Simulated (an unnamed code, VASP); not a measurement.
**Tl (Thallium): VASP beside the unnamed code**

Aim: how closely do two programs agree when they are given the same cell, functional and k mesh? The cell is taken from a series of runs on this material, whose earlier steps may have relaxed, scaled, displaced or heated it; both programs get it as it stands.

Calculated with the unnamed code; plane waves, with VASP 6.6.1 beside it; PBEsol.

## Step 1: Set-up

The structure is hexagonal, space group P6_3/mmc (No. 194). The conventional cell has a = 3.464 Å, b = 3.464 Å, c = 5.508 Å, α = 90.00°, β = 90.00°, γ = 120.00°. Tl has 12 Tl at 3.40 to 3.46 Å nearest.

Structure file:

```xyz
2
Lattice="3.4635 0.0000 0.0000 -1.7318 2.9995 0.0000 0.0000 0.0000 5.5079" Properties=species:S:1:pos:R:3 pbc="T T T"
Tl    0.0000    1.9997    1.3770
Tl    1.7318    0.9998    4.1309
```

## Step 2: VASP: zone-centre phonons, PBEsol

Second derivatives magnify differences that forces hide, and they need a tight electronic threshold.

Lines of VASP's logs that name or quote its potential files are left out.

The input, INCAR:

```
SYSTEM = Tl
PREC = Accurate
ENCUT = 500
EDIFF = 1E-08
NELM = 120
ISMEAR = 1
SIGMA = 0.2
LREAL = .FALSE.
ALGO = Normal
GGA = PS
NBANDS = 19
LORBIT = 11
LWAVE = .FALSE.
LCHARG = .FALSE.
ISIF = 2
IBRION = 8
LASPH = .TRUE.
GGA_COMPAT = .FALSE.
KPAR = 2
```

The input, POSCAR:

```
Tl
1.0
    3.4635004667      0.0000000000      0.0000000000
   -1.7317502334      2.9994793902      0.0000000000
    0.0000000000      0.0000000000      5.5079275159
Tl
2
Direct
    0.3333333334      0.6666666668      0.2500000000
    0.6666666668      0.3333333334      0.7500000000
```

The input, KPOINTS:

```
Automatic mesh
0
Gamma
18 18 10
0 0 0
```

The projector-augmented-wave data sets are Tl_d (PBE family, release 64).

Started as:

```bash
$ mpirun -np 2 vasp_std
```

Numbers of over 12 decimals in the logs are rounded to 6 here.

What it wrote:

```text
[banner, memory and clock lines left out]
running    2 mpi-ranks, on    1 nodes
 distrk:  each k-point on    1 cores,    2 groups
 distr:  one band on    1 cores,    1 groups

 POSCAR found type information on POSCAR Tl
 POSCAR found :  1 types and       2 ions
|                                                                             |
|               ----> ADVICE to this user running VASP <----                  |
|                                                                             |
|     You enforced a specific xc type in the INCAR file but a different       |
|     [... a line on the potential file left out ...]
|     I HOPE YOU KNOW WHAT YOU ARE DOING!                                     |
|                                                                             |

 LDA part: xc-table for (Slater+PW92), standard interpolation
 POSCAR, INCAR and KPOINTS ok, starting setup
 FFT: planning ... GRIDC
 FFT: planning ... GRID_SOFT
 FFT: planning ... GRID
 WAVECAR not read
 entering main loop
       N       E                     dE             d eps       ncg     rms          rms(c)
DAV:   1     0.125907663313E+03    0.12591E+03   -0.13995E+04  8492   0.125E+03
DAV:   2    -0.291479735978E+01   -0.12882E+03   -0.12655E+03  9114   0.277E+02
DAV:   3    -0.532345770468E+01   -0.24087E+01   -0.23980E+01  9578   0.333E+01
DAV:   4    -0.533810220028E+01   -0.14644E-01   -0.14642E-01  9065   0.278E+00
DAV:   5    -0.533830026522E+01   -0.19806E-03   -0.19806E-03  9248   0.322E-01    0.302E+00
DAV:   6    -0.527486116039E+01    0.63439E-01   -0.11425E-01  8774   0.270E+00    0.213E+00
DAV:   7    -0.526390883213E+01    0.10952E-01   -0.42343E-02  8850   0.163E+00    0.841E-01
DAV:   8    -0.526306577893E+01    0.84305E-03   -0.25470E-03  8789   0.397E-01    0.478E-02
DAV:   9    -0.526306736379E+01   -0.15849E-05   -0.15323E-05  9509   0.347E-02    0.113E-02
DAV:  10    -0.526306958664E+01   -0.22229E-05   -0.25101E-06  8937   0.143E-02    0.118E-03
DAV:  11    -0.526306964163E+01   -0.54982E-07   -0.17565E-07  9365   0.295E-03    0.452E-04
DAV:  12    -0.526306966378E+01   -0.22153E-07   -0.12042E-08  4884   0.958E-04    0.444E-05
DAV:  13    -0.526306966438E+01   -0.60027E-09   -0.49152E-10  4568   0.168E-04
   1 F= -.52630697E+01 E0= -.52628270E+01  d E =-.727927E-03
 Linear response reoptimize wavefunctions to high precision
DAV:   1    -0.526306966475E+01   -0.36698E-09   -0.47297E-11  4554   0.577E-05
DAV:   2    -0.526306966472E+01    0.27285E-10   -0.10605E-11  4467   0.229E-05
 Linear response DOF=           2
 Linear response progress:
  Degree of freedom:   1/  2
       N       E                     dE             d eps       ncg     rms          rms(c)
RMM:   1    -0.327108327748E+00   -0.32711E+00   -0.23227E-01 56483   0.401E+00
RMM:   2    -0.328341808309E+00   -0.12335E-02   -0.23992E-03 56435   0.417E-01    0.230E-02
RMM:   3    -0.328059794229E+00    0.28201E-03   -0.47807E-05 67215   0.518E-02    0.116E-02
RMM:   4    -0.327801396563E+00    0.25840E-03   -0.19402E-05 66127   0.261E-02    0.357E-03
RMM:   5    -0.327804921215E+00   -0.35247E-05   -0.29251E-07 66168   0.413E-03    0.229E-03
RMM:   6    -0.327783945746E+00    0.20975E-04   -0.15358E-07 64713   0.187E-03    0.203E-04
RMM:   7    -0.327780223195E+00    0.37226E-05   -0.37564E-08 68137   0.364E-04    0.935E-05
RMM:   8    -0.327779993005E+00    0.23019E-06   -0.26431E-08 67034   0.918E-05    0.104E-05
RMM:   9    -0.327779904887E+00    0.88117E-07   -0.36764E-09 69220   0.209E-05    0.495E-06
RMM:  10    -0.327779944134E+00   -0.39247E-07   -0.50903E-09 64303   0.922E-06    0.111E-06
RMM:  11    -0.327779941472E+00    0.26626E-08    0.83420E-11 48842   0.553E-06    0.250E-07
 first order change of Fermi-energy   0.31824E-05
 force on displaced ion       1 direction 1 :  -0.345  -0.000   0.000
 Linear response progress:
  Degree of freedom:   2/  2
       N       E                     dE             d eps       ncg     rms          rms(c)
RMM:   1    -0.358314975051E+00   -0.35831E+00   -0.22641E-01 19554   0.407E+00
RMM:   2    -0.357746755713E+00    0.56822E-03   -0.14542E-03 18940   0.449E-01    0.457E-02
RMM:   3    -0.357739657409E+00    0.70983E-05    0.80439E-05 21900   0.551E-02    0.245E-02
RMM:   4    -0.357574488165E+00    0.16517E-03   -0.39006E-05 21878   0.226E-02    0.514E-03
RMM:   5    -0.357562220564E+00    0.12268E-04    0.14409E-06 22041   0.340E-03    0.273E-03
RMM:   6    -0.357552778379E+00    0.94422E-05    0.11323E-06 21459   0.261E-03    0.242E-04
RMM:   7    -0.357549167236E+00    0.36111E-05   -0.41735E-07 22367   0.451E-04    0.131E-04
RMM:   8    -0.357546450450E+00    0.27168E-05   -0.12776E-07 22014   0.118E-04    0.222E-05
RMM:   9    -0.357546646451E+00   -0.19600E-06    0.31970E-08 22751   0.214E-05    0.444E-06
RMM:  10    -0.357546686823E+00   -0.40372E-07   -0.27832E-08 21005   0.841E-06    0.179E-06
RMM:  11    -0.357546699981E+00   -0.13159E-07   -0.25115E-09 19091   0.532E-06    0.256E-07
RMM:  12    -0.357546705885E+00   -0.59034E-08   -0.54257E-10 10798   0.379E-06    0.684E-08
 first order change of Fermi-energy   0.10118E-04
 force on displaced ion       1 direction 3 :  -0.000  -0.000  -2.838
 Linear response finished
```

Parts of OUTCAR (step 2):

```text
ion  position               nearest neighbor table
   1  0.333  0.667  0.250-   2 3.40   2 3.40   2 3.40   2 3.40   2 3.40   2 3.40
   2  0.667  0.333  0.750-   1 3.40   1 3.40   1 3.40   1 3.40   1 3.40   1 3.40

  LATTYP: Found a hexagonal cell.
 ALAT       =     3.4635004667
 C/A-ratio  =     1.5902776884

 Subroutine GETGRP returns: Found 24 space group operations
 (whereof 12 operations were pure point group operations)

The static configuration has the point symmetry D_3d.
 The point group associated with its full space group is D_6h.

 Found    222 irreducible k-points:

   k-points           NKPTS =    222   k-points in BZ     NKDIM =    222   number of bands    NBANDS=     19

   dimension x,y,z NGX =    28 NGY =   28 NGZ =   40
   dimension x,y,z NGXF=    56 NGYF=   56 NGZF=   80

   ENCUT  =  500.0 eV  36.75 Ry    6.06 a.u.   6.31  6.31 10.04*2*pi/ulx,y,z

   NELECT =      26.0000    total number of electrons

 k-points in reciprocal lattice and weights: Automatic mesh
   0.00000000  0.00000000  0.00000000       0.000
   0.05555556  0.00000000  0.00000000       0.002
   0.11111111  0.00000000  0.00000000       0.002
   0.16666667  0.00000000  0.00000000       0.002
   0.22222222  0.00000000  0.00000000       0.002
   0.27777778  0.00000000  0.00000000       0.002
   0.33333333  0.00000000  0.00000000       0.002
   0.38888889  0.00000000  0.00000000       0.002
   0.44444444  0.00000000  0.00000000       0.002
[...]
0.33333333  0.27777778  0.50000000       0.004
   0.33333333  0.33333333  0.50000000       0.001

 average (electrostatic) potential at core
       1 -82.9406       2 -82.9406

  Total       -0.0246415     -0.0246415     -0.0202056      0.0000000     -0.0000000      0.0000000
  in kB       -0.6899678     -0.6899678     -0.5657609      0.0000000     -0.0000000      0.0000000
  external PRESSURE =      -0.6485655 kB  Pullay stress =       0.0000000 kB

  energy-cutoff  :      500.00
  volume of cell :       57.22
      direct lattice vectors                 reciprocal lattice vectors
     3.463500467  0.000000000  0.000000000     0.288725239  0.166695594  0.000000000
    -1.731750233  2.999479390  0.000000000     0.000000000  0.333391189  0.000000000
     0.000000000  0.000000000  5.507927516     0.000000000  0.000000000  0.181556492

 POSITION                                       TOTAL-FORCE (eV/Angst)
 -----------------------------------------------------------------------------------
     -0.00000      1.99965      1.37698         0.000000      0.000000      0.000000
      1.73175      0.99983      4.13095        -0.000000      0.000000      0.000000
 -----------------------------------------------------------------------------------
    total drift:                               -0.000000     -0.000000     -0.000000

 Eigenvectors and eigenvalues of the dynamical matrix
 ----------------------------------------------------

   1 f  =    2.605167 THz    16.368749 2PiTHz   86.899029 cm-1    10.774102 meV
             X         Y         Z           dx          dy          dz
     -0.000000  1.999653  1.376982     0.000000   -0.000000    0.707107
      1.731750  0.999826  4.130946     0.000000   -0.000000   -0.707107

   2 f  =    0.908865 THz     5.710567 2PiTHz   30.316470 cm-1     3.758762 meV
             X         Y         Z           dx          dy          dz
     -0.000000  1.999653  1.376982     0.403835   -0.580446   -0.000000
      1.731750  0.999826  4.130946    -0.403835    0.580446   -0.000000

   3 f  =    0.908865 THz     5.710567 2PiTHz   30.316470 cm-1     3.758762 meV
             X         Y         Z           dx          dy          dz
     -0.000000  1.999653  1.376982     0.580446    0.403835    0.000000
      1.731750  0.999826  4.130946    -0.580446   -0.403835    0.000000

   4 f  =    0.000000 THz     0.000000 2PiTHz    0.000001 cm-1     0.000000 meV
             X         Y         Z           dx          dy          dz
     -0.000000  1.999653  1.376982     0.032315    0.513105   -0.485467
      1.731750  0.999826  4.130946     0.032315    0.513105   -0.485467

   5 f/i=    0.000000 THz     0.000000 2PiTHz    0.000000 cm-1     0.000000 meV
             X         Y         Z           dx          dy          dz
     -0.000000  1.999653  1.376982     0.705552   -0.000091    0.046869
      1.731750  0.999826  4.130946     0.705552   -0.000091    0.046869

   6 f/i=    0.000000 THz     0.000000 2PiTHz    0.000001 cm-1     0.000000 meV
             X         Y         Z           dx          dy          dz
     -0.000000  1.999653  1.376982    -0.033947    0.486542    0.511981
      1.731750  0.999826  4.130946    -0.033947    0.486542    0.511981

 ELASTIC MODULI CONTR FROM IONIC RELAXATION (kBar)
 Direction    XX          YY          ZZ          XY          YZ          ZX
 --------------------------------------------------------------------------------
 XX         -53.2341     53.2341     -0.0000      0.0000      0.0000      0.0000
 YY          53.2341    -53.2341      0.0000      0.0000      0.0000      0.0000
 ZZ          -0.0000      0.0000     -0.0000      0.0000      0.0000      0.0000
 XY           0.0000      0.0000      0.0000    -53.2341      0.0000      0.0000
 YZ           0.0000      0.0000      0.0000      0.0000      0.0000      0.0000
 ZX           0.0000      0.0000      0.0000      0.0000      0.0000      0.0000
 --------------------------------------------------------------------------------
```

[end of part 1 of 2]

[Lines on the potential files, build, host, timing and source positions are cut from VASP's logs without a mark.]

[Logs are printed without paths, hosts, clocks, repeated set-up lines and the standing remarks that a program may print on its own settings, such as how far it seeks lower states.]

[Hosts, paths, dates, database ids (printed as entryN), source tags and the programs' standing remarks are cut or masked in the printed files.]

[VASP runs that did not converge can be left out without a line of their own.]
